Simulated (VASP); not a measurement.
# Mg2ZnSb2 (P3m1) in VASP: single point with PBEsol+D3(BJ)

Aim: the single point of Mg2ZnSb2 with PBEsol+D3(BJ).

All numbers are computed with VASP 6.6.1; they aren't measurements. Logs are shortened: lines on timing, memory, paths and dates and some standing lists are left out, and cuts for length are marked.

## Step 1: The structure

It takes space group P3m1 (No. 156, trigonal). The conventional cell has a = 4.437 Å, b = 4.437 Å, c = 7.265 Å, α = 90.00°, β = 90.00°, γ = 120.00°. Mg (site symmetry 3m) is surrounded by 4 Sb at 2.78 to 2.81 Å and 3 Zn at 3.12 Å. Mg (site symmetry 3m) is surrounded by 6 Sb at 3.01 to 3.12 Å. Around Zn (site symmetry 3m) lie 4 Sb at 2.76 to 2.88 Å and 3 Mg at 3.12 Å. Around Sb (site symmetry 3m) lie 6 Mg at 2.78 to 3.01 Å and 1 Zn at 2.88 Å. Around Sb (site symmetry 3m) lie 3 Zn at 2.76 Å and 4 Mg at 2.81 to 3.12 Å.

The cell comes from a database or a generator and needn't be the stable form of this composition.

## Step 2: Single point, PBEsol+D3(BJ)

INCAR reads:

```
  PREC = Accurate
  ENCUT = 520
  EDIFF = 1E-6
  ISMEAR = -1
  SIGMA = 0.05
  LREAL = F
  LASPH = T
  NELM = 60
  ALGO = Normal
  ISIF = 2
  LWAVE = F
  LCHARG = F
  GGA = PS
  IVDW = 12
  NBANDS = 21
```

KPOINTS reads:

```
regular mesh
0
Gamma
  5 5 3
```

POSCAR reads:

```
Mg2ZnSb2
1.0
    4.4372439500      0.0000000000      0.0000000000
   -2.2186219800      3.8427659900      0.0000000000
    0.0000000000      0.0000000000      7.2654785100
Mg Zn Sb
2 1 2
Direct
    0.3333333300      0.6666666700      0.3766980200
    0.6666666700      0.3333333300      0.0096923500
    0.0000000000      0.0000000000      0.6229933000
    0.0000000000      0.0000000000      0.2269483100
    0.3333333300      0.6666666700      0.7636670200
```

Potentials or basis: VASP PAW PBE potentials, release 64 (Mg, Zn, Sb).

Run with:

```sh
cat potpaw_PBE.64/Mg/POTCAR potpaw_PBE.64/Zn/POTCAR potpaw_PBE.64/Sb/POTCAR > POTCAR
mpirun -np 1 vasp_std > vasp.out
```

OUTCAR:

```text
PREC = Accurate
   ENCUT = 520
   EDIFF = 1E-6
   ISMEAR = -1
   LREAL = F
   LASPH = T
   NELM = 60
   ISIF = 2
   GGA = PS
   IVDW = 12
 IVDW          = 12

 ion  position               nearest neighbor table
   1  0.333  0.667  0.377-   4 2.78   4 2.78   4 2.78   5 2.81   3 3.12   3 3.12   3 3.12
   2  0.667  0.333  0.010-   4 3.01   4 3.01   4 3.01   5 3.12   5 3.12   5 3.12
   3  0.000  0.000  0.623-   5 2.76   5 2.76   5 2.76   4 2.88   1 3.12   1 3.12   1 3.12
   4  0.000  0.000  0.227-   1 2.78   1 2.78   1 2.78   3 2.88   2 3.01   2 3.01   2 3.01
   5  0.333  0.667  0.764-   3 2.76   3 2.76   3 2.76   1 2.81   2 3.12   2 3.12   2 3.12

  LATTYP: Found a hexagonal cell.
 ALAT       =     4.4372439500
 C/A-ratio  =     1.6373854113

  Lattice vectors:

 A1 = (   4.4372439500,   0.0000000000,   0.0000000000)
 A2 = (  -2.2186219800,   3.8427659900,   0.0000000000)
 A3 = (   0.0000000000,   0.0000000000,   7.2654785100)

Analysis of symmetry for initial positions (statically):
=====================================================================
 Subroutine PRICEL returns:
 Original cell was already a primitive cell.

 Routine SETGRP: Setting up the symmetry group for a
 hexagonal supercell.

 Subroutine GETGRP returns: Found  6 space group operations
 (whereof  6 operations were pure point group operations)
 out of a pool of 24 trial point group operations.

The static configuration has the point symmetry C_3v.

Analysis of symmetry for dynamics (positions and initial velocities):
=====================================================================
 Subroutine PRICEL returns:
 Original cell was already a primitive cell.

 Routine SETGRP: Setting up the symmetry group for a
 hexagonal supercell.

 Subroutine GETGRP returns: Found  6 space group operations
 (whereof  6 operations were pure point group operations)
 out of a pool of 24 trial point group operations.

The dynamic configuration has the point symmetry C_3v.

 Subroutine INISYM returns: Found  6 space group operations
 (whereof  6 operations are pure point group operations),
 and found     1 'primitive' translations

----------------------------------------------------------------------------------------

                                     Primitive cell

  volume of cell :     123.8858

  direct lattice vectors                    reciprocal lattice vectors
     4.437243950  0.000000000  0.000000000     0.225365117  0.130114611  0.000000000
    -2.218621980  3.842765990  0.000000000     0.000000000  0.260229221  0.000000000
     0.000000000  0.000000000  7.265478510     0.000000000  0.000000000  0.137637184

  length of vectors
     4.437243950  4.437243958  7.265478510     0.260229221  0.260229221  0.137637184

  position of ions in fractional coordinates (direct lattice)
     0.333333330  0.666666670  0.376698020
     0.666666670  0.333333330  0.009692350
     0.000000000  0.000000000  0.622993300
     0.000000000  0.000000000  0.226948310
     0.333333330  0.666666670  0.763667020

  ion indices of the primitive-cell ions
   primitive index   ion index
                 1           1
                 2           2
                 3           3
                 4           4
                 5           5

----------------------------------------------------------------------------------------

 KPOINTS: regular mesh

Automatic generation of k-mesh.
 Grid dimensions read from file:
 generate k-points for:    5    5    3

 Generating k-lattice:

  Cartesian coordinates                     Fractional coordinates (reciprocal lattice)
     0.045073023  0.026022922  0.000000000     0.200000000 -0.000000000  0.000000000
     0.000000000  0.052045844  0.000000000     0.000000000  0.200000000  0.000000000
     0.000000000  0.000000000  0.045879061     0.000000000  0.000000000  0.333333333

  Length of vectors
     0.052045844  0.052045844  0.045879061

  Shift w.r.t. Gamma in fractional coordinates (k-lattice)
     0.000000000  0.000000000  0.000000000

 Subroutine IBZKPT returns following result:
 ===========================================

 Found     12 irreducible k-points:

 Following reciprocal coordinates:
            Coordinates               Weight
  0.000000  0.000000  0.000000      1.000000
  0.200000  0.000000  0.000000      6.000000
  0.400000 -0.000000  0.000000      6.000000
  0.200000  0.200000  0.000000      6.000000
  0.400000  0.200000  0.000000      6.000000
  0.000000  0.000000  0.333333      2.000000
  0.200000  0.000000  0.333333      6.000000
  0.000000  0.200000  0.333333      6.000000
  0.400000 -0.000000  0.333333      6.000000
  0.000000  0.400000  0.333333      6.000000
  0.200000  0.200000  0.333333     12.000000
  0.400000  0.200000  0.333333     12.000000
   k-points           NKPTS =     12   k-points in BZ     NKDIM =     12   number of bands    NBANDS=     21
   number of dos      NEDOS =    301   number of ions     NIONS =      5
   total plane-waves  NPLWV =  69984
   dimension x,y,z NGX =    36 NGY =   36 NGZ =   54
   dimension x,y,z NGXF=    72 NGYF=   72 NGZF=  108
   ions per type =               2   1   2
   NGX,Y,Z   is equivalent  to a cutoff of  13.49, 13.49, 12.36 a.u.
   NGXF,Y,Z  is equivalent  to a cutoff of  26.98, 26.98, 24.71 a.u.
 SYSTEM =  unknown system
   PREC   = accura    normal or accurate (medium, high low for compatibility)
   ISTART =      0    job   : 0-new  1-cont  2-samecut
   ICHARG =      2    charge: 1-file 2-atom 10-const
   ISPIN  =      1    spin polarized calculation?
   LNONCOLLINEAR =      F non collinear calculations
   LSORBIT =      F    spin-orbit coupling
   LASPH  =      T    aspherical Exc in radial PAW
   ENCUT  =  520.0 eV  38.22 Ry    6.18 a.u.   8.25  8.25 13.51*2*pi/ulx,y,z
   NELM   =     60;   NELMIN=  2; NELMDL= -5     # of ELM steps
   EDIFF  = 0.1E-05   stopping-criterion for ELM
   LREAL  =      F    real-space projection
[... 7 lines left out ...]
   TEBEG  =    0.0;   TEEND  =   0.0 temperature during run
   PSTRESS=    0.0 pullay stress
   NELECT =      26.0000    total number of electrons
   NUPDOWN=      -1.0000    fix difference up-down
   EMIN   =  10.00;   EMAX   =-10.00  energy-range for DOS
   EFERMI =   0.00;   METHOD = LEGACY
   ISMEAR =    -1;   SIGMA  =   0.05  broadening in eV -4-tet -1-fermi 0-gaus
   EFERMI_NEDOS =   21; number of points for ismear=-14 and -15
   IALGO  =     38    algorithm
   IMIX   =      4    mixing-type and parameters
     AMIX     =   0.40;   BMIX     =  1.00
     AMIX_MAG =   1.60;   BMIX_MAG =  1.00
  volume/ion in A,a.u.               =      24.78       167.20
  Fermi-wavevector in a.u.,A,eV,Ry     =   0.972879  1.838475 12.877824  0.946493
  Thomas-Fermi vector in A             =   2.103213
   LORBIT       =      0    0 simple, 1 ext, 2 COOP (PROOUT), +10 PAW based schemes
   GGA     = PS    functional components
   LHFCALC =     F    Hartree Fock is set to
   AEXX    =    0.0000 exact exchange contribution
   IVDW    =    12    specifies the selected vdW correction
   LEPSILON=     F    determine dielectric tensor
   LRPA    =     F    only Hartree local field effects (RPA)
 non-spin polarized calculation
  energy-cutoff  :      520.00
  volume of cell :      123.89
 maximum number of plane-waves:      3357
 NGX is ok and might be reduce to    36
   NGX = 17   NGY = 17   NGZ = 27

 number of electron      25.9999990 magnetization

 Free energy of the ion-electron system (eV)
  ---------------------------------------------------
  ext. energy  EPLUGINS =         0.00000000
  ---------------------------------------------------
  free energy    TOTEN  =       -15.27688463 eV

  energy without entropy =      -15.26557639  energy(sigma->0) =      -15.27123051

 E-fermi :   4.3459     XC(G=0):  -9.3145

 val. band max:        4.3101815437   @ k =   0.0000   0.0000   0.3333
 cond. band min:       4.4575398006   @ k =   0.0000   0.0000   0.0000
 fundamental gap:      0.1473582570
 Fermi energy:         4.3459204112

 k-point     1 :       0.0000    0.0000    0.0000
  band No.  band energies     occupation
      1      -6.2360      2.00000
      2      -4.9867      2.00000
      3      -2.8677      2.00000
      4      -2.8677      2.00000
      5      -2.7736      2.00000
      6      -2.7736      2.00000
[... 13 lines left out ...]
     20       8.5613      0.00000
     21       9.1420      0.00000

 k-point     2 :       0.2000    0.0000    0.0000
  band No.  band energies     occupation
      1      -5.9394      2.00000
      2      -4.8133      2.00000
      3      -2.8538      2.00000
      4      -2.8490      2.00000
      5      -2.7975      2.00000
      6      -2.7731      2.00000
[... 13 lines left out ...]
     20       9.0737      0.00000
     21       9.5001      0.00000

 k-point     3 :       0.4000   -0.0000    0.0000
  band No.  band energies     occupation
      1      -5.2431      2.00000
      2      -4.5892      2.00000
      3      -2.8478      2.00000
      4      -2.8285      2.00000
      5      -2.7605      2.00000
      6      -2.7515      2.00000
[... 13 lines left out ...]
     20      10.6843      0.00000
     21      11.1996      0.00000
[... 169 lines left out ...]
 k-point    11 :       0.2000    0.2000    0.3333
  band No.  band energies     occupation
      1      -5.2504      2.00000
      2      -4.8263      2.00000
      3      -2.8489      2.00000
      4      -2.8155      2.00000
      5      -2.8045      2.00000
      6      -2.7592      2.00000
[... 13 lines left out ...]
     20       9.0550      0.00000
     21      10.1476      0.00000

 k-point    12 :       0.4000    0.2000    0.3333
  band No.  band energies     occupation
      1      -4.8327      2.00000
      2      -4.6335      2.00000
      3      -2.8518      2.00000
      4      -2.8251      2.00000
      5      -2.7698      2.00000
      6      -2.7398      2.00000
[... 13 lines left out ...]
     20      10.9920      0.00000
     21      11.1858      0.00000

------------------------ aborting loop because EDIFF is reached ----------------------------------------

 Edisp (eV)   -1.72346

 E8    (eV) :    -1.1599

  FORCE on cell =-STRESS in cart. coord.  units (eV):
  Direction    XX          YY          ZZ          XY          YZ          ZX
  --------------------------------------------------------------------------------------
  -------------------------------------------------------------------------------------
  Total      -2.19001    -2.19001    -2.10502     0.00000     0.00000     0.00000
  in kB     -28.32277   -28.32277   -27.22359     0.00000     0.00000     0.00000
  external pressure =      -27.96 kB  Pullay stress =        0.00 kB

 VOLUME and BASIS-vectors are now :
 -----------------------------------------------------------------------------
  energy-cutoff  :      520.00
  volume of cell :      123.89
      direct lattice vectors                 reciprocal lattice vectors
     4.437243950  0.000000000  0.000000000     0.225365117  0.130114611  0.000000000
    -2.218621980  3.842765990  0.000000000     0.000000000  0.260229221  0.000000000
     0.000000000  0.000000000  7.265478510     0.000000000  0.000000000  0.137637184

 POSITION                                       TOTAL-FORCE (eV/Angst)
 -----------------------------------------------------------------------------------
     -0.00000      2.56184      2.73689        -0.000000     -0.000000      0.025114
      2.21862      1.28092      0.07042        -0.000000     -0.000000     -0.020674
      0.00000      0.00000      4.52634         0.000000     -0.000000     -0.047204
      0.00000      0.00000      1.64889        -0.000000     -0.000000     -0.115284
     -0.00000      2.56184      5.54841        -0.000000      0.000000      0.158048
 -----------------------------------------------------------------------------------
    total drift:                                0.000002     -0.000001     -0.000209

  FREE ENERGIE OF THE ION-ELECTRON SYSTEM (eV)
  ---------------------------------------------------
  free  energy   TOTEN  =       -17.0003435092 eV

  energy  without entropy=      -16.9890352699  energy(sigma->0) =      -16.99468939
```

Run time: 15 s. Hardware: 1 thread of Intel Xeon 6975P-C (Granite Rapids), shared host; peak memory 0.26 GiB.

What came out:

```
Free energy                : -17.0003 eV
Pressure                   : -2.8 GPa
Largest force              : 0.158 eV/Å
Band gap on the k mesh     : none (metal or under the smearing width)
Dispersion energy per atom : -0.345 eV
```

Forces in eV/Å, atoms in the order of the input:
```
Mg   0.000  0.000  0.025
Mg   0.000  0.000 -0.021
Zn   0.000  0.000 -0.047
Sb   0.000  0.000 -0.115
Sb   0.000  0.000  0.158
```

Levels at points of the mesh, in eV from the Fermi level:
```
           k point  band 11  band 12  band 13  band 14  band 15  band 16
(0.00, 0.00, 0.00)     0.11     0.15     0.15     0.71     1.65     3.33
```

Caveat: the PAW data sets were made with another functional, which shifts forces and pressure a little; pairwise dispersion overbinds metals, which lowers pressure and volume. Spin-orbit coupling is left out, which matters for the levels of Sb.
